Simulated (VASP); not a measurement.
# Pt2W (Immm) in VASP: a series of runs

The runs below take Pt2W through single point, with LDA.

All numbers are computed with VASP 6.6.1; they aren't measurements. Logs are shortened: lines on timing, memory, paths and dates and some standing lists are left out, and cuts for length are marked.

## 1. The cell of the first run

Symmetry: Immm, No. 71, orthorhombic system. The conventional cell has a = 2.716 Å, b = 3.883 Å, c = 8.137 Å, α = 90.00°, β = 90.00°, γ = 90.00°. Within 3.5 Å of Pt (site symmetry mm2) lie 7 Pt at 2.66 to 2.76 Å and 5 W at 2.72 to 2.74 Å. Within 3.6 Å of W (site symmetry mmm) lie 2 W at 2.72 Å and 10 Pt at 2.72 to 2.74 Å.

## 2. Single point, LDA

File INCAR:

```
SYSTEM = Pt2W
PREC = Accurate
ENCUT = 520
EDIFF = 1E-6
ISMEAR = -1
SIGMA = 0.05
LREAL = .FALSE.
LASPH = .TRUE.
NELM = 80
ALGO = Fast
ISIF = 2
LWAVE = .FALSE.
LCHARG = .FALSE.
NBANDS = 24
```

File KPOINTS:

```
Automatic mesh
0
G
  12 12 12
  0 0 0
```

File POSCAR:

```
Pt2W
1.0
   -1.3580651201      1.9417385137      4.0684785496
    1.3580651201     -1.9417385137      4.0684785496
    1.3580651201      1.9417385137     -4.0684785496
Pt W
2 1
Direct
    0.3367753000      0.3367753000      0.0000000000
    0.6632247000      0.6632247000      0.0000000000
    0.0000000000      0.0000000000      0.0000000000
```

Potentials or basis: VASP PAW LDA potentials, release 64 (Pt, W_sv).

Command:

```sh
> cat potpaw_LDA.64/Pt/POTCAR potpaw_LDA.64/W_sv/POTCAR > POTCAR
> mpirun -np 1 vasp_std > vasp.out
```

OUTCAR:

```text
SYSTEM = Pt2W
   PREC = Accurate
   ENCUT = 520
   EDIFF = 1E-6
   ISMEAR = -1
   LREAL = .FALSE.
   LASPH = .TRUE.
   NELM = 80
   ISIF = 2

 ion  position               nearest neighbor table
   1  0.337  0.337  0.000-   2 2.66   3 2.72   3 2.72   3 2.72   3 2.72   3 2.74   2 2.76   2 2.76
                             2 2.76   2 2.76
   2  0.663  0.663  0.000-   1 2.66   3 2.72   3 2.72   3 2.72   3 2.72   3 2.74   1 2.76   1 2.76
                             1 2.76   1 2.76
   3  0.000  0.000  0.000-   2 2.72   1 2.72   2 2.72   1 2.72   2 2.72   1 2.72   1 2.72   2 2.72
                             1 2.74   2 2.74

  LATTYP: Found a body centered orthorhombic cell.
 ALAT       =     2.7161302402
 B/A-ratio  =     1.4297830678
 C/A-ratio  =     2.9957904738

  Lattice vectors:

 A1 = (  -1.3580651201,   1.9417385137,   4.0684785496)
 A2 = (   1.3580651201,  -1.9417385137,   4.0684785496)
 A3 = (   1.3580651201,   1.9417385137,  -4.0684785496)

Analysis of symmetry for initial positions (statically):
=====================================================================
 Subroutine PRICEL returns:
 Original cell was already a primitive cell.

 Routine SETGRP: Setting up the symmetry group for a
 body centered orthorhombic supercell.

 Subroutine GETGRP returns: Found  8 space group operations
 (whereof  8 operations were pure point group operations)
 out of a pool of  8 trial point group operations.

The static configuration has the point symmetry D_2h.

Analysis of symmetry for dynamics (positions and initial velocities):
=====================================================================
 Subroutine PRICEL returns:
 Original cell was already a primitive cell.

 Routine SETGRP: Setting up the symmetry group for a
 body centered orthorhombic supercell.

 Subroutine GETGRP returns: Found  8 space group operations
 (whereof  8 operations were pure point group operations)
 out of a pool of  8 trial point group operations.

The dynamic configuration has the point symmetry D_2h.

 Subroutine INISYM returns: Found  8 space group operations
 (whereof  8 operations are pure point group operations),
 and found     1 'primitive' translations

----------------------------------------------------------------------------------------

                                     Primitive cell

[... 88 lines left out ...]
   LSORBIT =      F    spin-orbit coupling
   LASPH  =      T    aspherical Exc in radial PAW
   ENCUT  =  520.0 eV  38.22 Ry    6.18 a.u.   8.75  8.75  8.75*2*pi/ulx,y,z
   NELM   =     80;   NELMIN=  2; NELMDL= -5     # of ELM steps
   EDIFF  = 0.1E-05   stopping-criterion for ELM
   LREAL  =      F    real-space projection
   EDIFFG = 0.1E-04   stopping-criterion for IOM
   NSW    =      0    number of steps for IOM
   IBRION =     -1    ionic relax: 0-MD 1-quasi-New 2-CG
   NFREE  =      0    steps in history (QN), initial steepest desc. (CG)
   ISIF   =      2    stress and relaxation
   ISYM   =      2    0-nonsym 1-usesym 2-fastsym
   POTIM  = 0.5000    time-step for ionic-motion
   TEBEG  =    0.0;   TEEND  =   0.0 temperature during run
   PSTRESS=    0.0 pullay stress
   NELECT =      34.0000    total number of electrons
   NUPDOWN=      -1.0000    fix difference up-down
   EMIN   =  10.00;   EMAX   =-10.00  energy-range for DOS
   EFERMI =   0.00;   METHOD = LEGACY
   ISMEAR =    -1;   SIGMA  =   0.05  broadening in eV -4-tet -1-fermi 0-gaus
   EFERMI_NEDOS =   21; number of points for ismear=-14 and -15
   IALGO  =     68    algorithm
   IMIX   =      4    mixing-type and parameters
     AMIX     =   0.40;   BMIX     =  1.00
     AMIX_MAG =   1.60;   BMIX_MAG =  1.00
  volume/ion in A,a.u.               =      14.30        96.53
  Fermi-wavevector in a.u.,A,eV,Ry     =   1.514840  2.862632 31.221824  2.294739
  Thomas-Fermi vector in A             =   2.624444
   LORBIT       =      0    0 simple, 1 ext, 2 COOP (PROOUT), +10 PAW based schemes
   GGA     = CA    functional components
   LHFCALC =     F    Hartree Fock is set to
   AEXX    =    0.0000 exact exchange contribution
   IVDW    =     0    specifies the selected vdW correction
   LEPSILON=     F    determine dielectric tensor
   LRPA    =     F    only Hartree local field effects (RPA)
 non-spin polarized calculation
 RMM-DIIS sequential band-by-band and
  energy-cutoff  :      520.00
  volume of cell :       42.91
 maximum number of plane-waves:      1171
   NGX = 17   NGY = 17   NGZ = 17

 number of electron      34.0000000 magnetization

 Free energy of the ion-electron system (eV)
  ---------------------------------------------------
  ext. energy  EPLUGINS =         0.00000000
  ---------------------------------------------------
  free energy    TOTEN  =       -30.21851131 eV

  energy without entropy =      -30.20721088  energy(sigma->0) =      -30.21286110

 E-fermi :  12.8773     XC(G=0): -14.1460

 val. band max:       12.8691135786   @ k =   0.3333   0.3333   0.0833
 cond. band min:      12.8784625156   @ k =   0.5000   0.1667   0.0833
 fundamental gap:      0.0093489371
 Fermi energy:        12.8772654487

 k-point     1 :       0.0000    0.0000    0.0000
  band No.  band energies     occupation
      1     -61.2635      2.00000
      2     -25.8318      2.00000
      3     -25.7830      2.00000
      4     -25.1668      2.00000
      5       1.7931      2.00000
      6       5.9923      2.00000
[... 637 lines left out ...]
     23      20.8112      0.00000
     24      24.4677      0.00000

 [... further k-points ...]

------------------------ aborting loop because EDIFF is reached ----------------------------------------

  FORCE on cell =-STRESS in cart. coord.  units (eV):
  Direction    XX          YY          ZZ          XY          YZ          ZX
  --------------------------------------------------------------------------------------
  -------------------------------------------------------------------------------------
  Total        3.3801208      3.0437707      3.2702782     -0.0000000      0.0000000      0.0000000
  in kB      126.1942150    113.6368422    122.0933250     -0.0000000      0.0000000      0.0000000
  external PRESSURE =     120.6414607 kB  Pullay stress =       0.0000000 kB

 VOLUME and BASIS-vectors are now :
 -----------------------------------------------------------------------------
  energy-cutoff  :      520.00
  volume of cell :       42.91
      direct lattice vectors                 reciprocal lattice vectors
    -1.358065120  1.941738514  4.068478550     0.000000000  0.257501201  0.122896064
     1.358065120 -1.941738514  4.068478550     0.368170858  0.000000000  0.122896064
     1.358065120  1.941738514 -4.068478550     0.368170858  0.257501201  0.000000000

 POSITION                                       TOTAL-FORCE (eV/Angst)
 -----------------------------------------------------------------------------------
      0.00000      0.00000      2.74033        -0.000000      0.000000     -0.127084
      0.00000      0.00000      5.39663        -0.000000     -0.000000      0.127084
      0.00000      0.00000      0.00000         0.000000     -0.000000     -0.000000
 -----------------------------------------------------------------------------------
    total drift:                               -0.000000     -0.000000      0.000000

  FREE ENERGIE OF THE ION-ELECTRON SYSTEM (eV)
  ---------------------------------------------------
  free  energy   TOTEN  =       -30.2185113119 eV

  energy  without entropy=      -30.2072108788  energy(sigma->0) =      -30.21286110
```

OSZICAR:

```text
N       E                     dE             d eps       ncg     rms          rms(c)
DAV:   1     0.264761660908E+03    0.26476E+03   -0.17408E+04 13440   0.151E+03
DAV:   2    -0.233249090763E+02   -0.28809E+03   -0.27435E+03 15504   0.398E+02
DAV:   3    -0.319384110995E+02   -0.86135E+01   -0.84967E+01 15216   0.682E+01
DAV:   4    -0.320084036364E+02   -0.69993E-01   -0.69982E-01 15464   0.631E+00
DAV:   5    -0.320093568104E+02   -0.95317E-03   -0.95317E-03 15712   0.746E-01    0.295E+01
RMM:   6    -0.305999716685E+02    0.14094E+01   -0.24855E+00 13555   0.104E+01    0.139E+01
RMM:   7    -0.304980907717E+02    0.10188E+00   -0.12649E+00 15522   0.694E+00    0.413E+00
RMM:   8    -0.302282818026E+02    0.26981E+00   -0.35949E-01 15199   0.371E+00    0.196E+00
RMM:   9    -0.302193053743E+02    0.89764E-02   -0.32578E-02 14921   0.128E+00    0.578E-01
RMM:  10    -0.302184690090E+02    0.83637E-03   -0.62686E-03 15718   0.541E-01    0.161E-01
RMM:  11    -0.302185310791E+02   -0.62070E-04   -0.10341E-03 16420   0.219E-01    0.123E-01
RMM:  12    -0.302185628196E+02   -0.31740E-04   -0.21578E-04 16954   0.977E-02    0.147E-01
RMM:  13    -0.302185163492E+02    0.46470E-04   -0.11217E-04 14809   0.680E-02    0.427E-02
RMM:  14    -0.302185119481E+02    0.44011E-05   -0.19693E-05 15503   0.326E-02    0.249E-02
RMM:  15    -0.302185113119E+02    0.63617E-06   -0.44410E-06 13509   0.143E-02
   1 F= -.30218511E+02 E0= -.30212861E+02  d E =-.113004E-01
```

Run time: 3.8 min. Hardware: 1 thread of Intel Xeon 6975P-C (Granite Rapids), shared host; peak memory 0.39 GiB.

Results:

```yaml
Free_energy: -30.2185 eV
Pressure: 12.1 GPa
Largest_force: 0.127 eV/Å
Band_gap_on_the_k_mesh: zero (bands 17 and 18 overlap by 2.50 eV)
```

Forces in eV/Å, atoms in the order of the input:
```
Pt   0.000  0.000 -0.127
Pt   0.000  0.000  0.127
W    0.000  0.000  0.000
```

Stress tensor (GPa, compression positive):
```
12.62  0.00  0.00
 0.00 11.36  0.00
 0.00  0.00 12.21
```

Caveat: the cell stands under pressure; spin-orbit coupling is left out, which moves the levels of the heavy elements.

## 3. Single point, LDA

This run uses another cell than the first one, of 14.61 Å³/atom.

File INCAR:

```
PREC = Accurate
ENCUT = 520
EDIFF = 1E-6
ISMEAR = -1
SIGMA = 0.05
LREAL = F
LASPH = T
NELM = 80
ALGO = Fast
ISIF = 2
LWAVE = F
LCHARG = F
NBANDS = 24
```

File KPOINTS:

```
regular mesh
0
Gamma
  12 12 12
```

File POSCAR:

```
Pt2W
1.0
   -1.3676292741      1.9554131791      4.0971307510
    1.3676292741     -1.9554131791      4.0971307510
    1.3676292741      1.9554131791     -4.0971307510
Pt W
2 1
Direct
    0.3367753000      0.3367753000      0.0000000000
    0.6632247000      0.6632247000      0.0000000000
    0.0000000000      0.0000000000      0.0000000000
```

Potentials or basis: VASP PAW LDA potentials, release 64 (Pt, W_sv).

Command:

```sh
> cat potpaw_LDA.64/Pt/POTCAR potpaw_LDA.64/W_sv/POTCAR > POTCAR
> mpirun -np 1 vasp_std > vasp.out
```

Wall time 6.5 min (1 thread of Intel Xeon 6975P-C (Granite Rapids), shared host); peak memory 0.39 GiB.

The run converged. Its results:

| Item | Value |
| --- | --- |
| Free energy | -30.2639 eV |
| Pressure | 3.9 GPa |
| Largest force | 0.074 eV/Å |
| Band gap on the k mesh | zero (bands 17 and 18 overlap by 2.42 eV) |

Forces on the atoms (eV/Å):
```
Pt   0.000  0.000 -0.074
Pt   0.000  0.000  0.074
W    0.000  0.000  0.000
```

Stress tensor (GPa, compression positive):
```
4.62 0.00 0.00
0.00 3.20 0.00
0.00 0.00 4.01
```

Levels at points of the mesh, in eV from the Fermi level:
```csv
k point,band 14,band 15,band 16,band 17,band 18,band 19,band 20,band 21
"(0.00, 0.00, 0.00)",-2.63,-2.30,-2.27,-1.36,-0.85,1.48,2.65,4.13
"(0.50, 0.00, 0.00)",-2.52,-2.34,-1.72,-1.13,-0.62,0.93,1.71,2.33
"(0.00, 0.50, 0.00)",-1.76,0.13,0.50,0.80,1.65,1.77,2.03,2.54
"(0.50, 0.50, 0.00)",-2.84,-0.67,-0.64,-0.49,0.67,1.30,3.30,5.12
"(0.50, 0.50, 0.50)",-2.36,-2.18,-1.94,-1.02,1.61,1.90,1.96,2.45
```

Caveat: the cell stands under pressure; spin-orbit coupling is left out, which moves the levels of the heavy elements.

(Continued in part 2 of 2.)
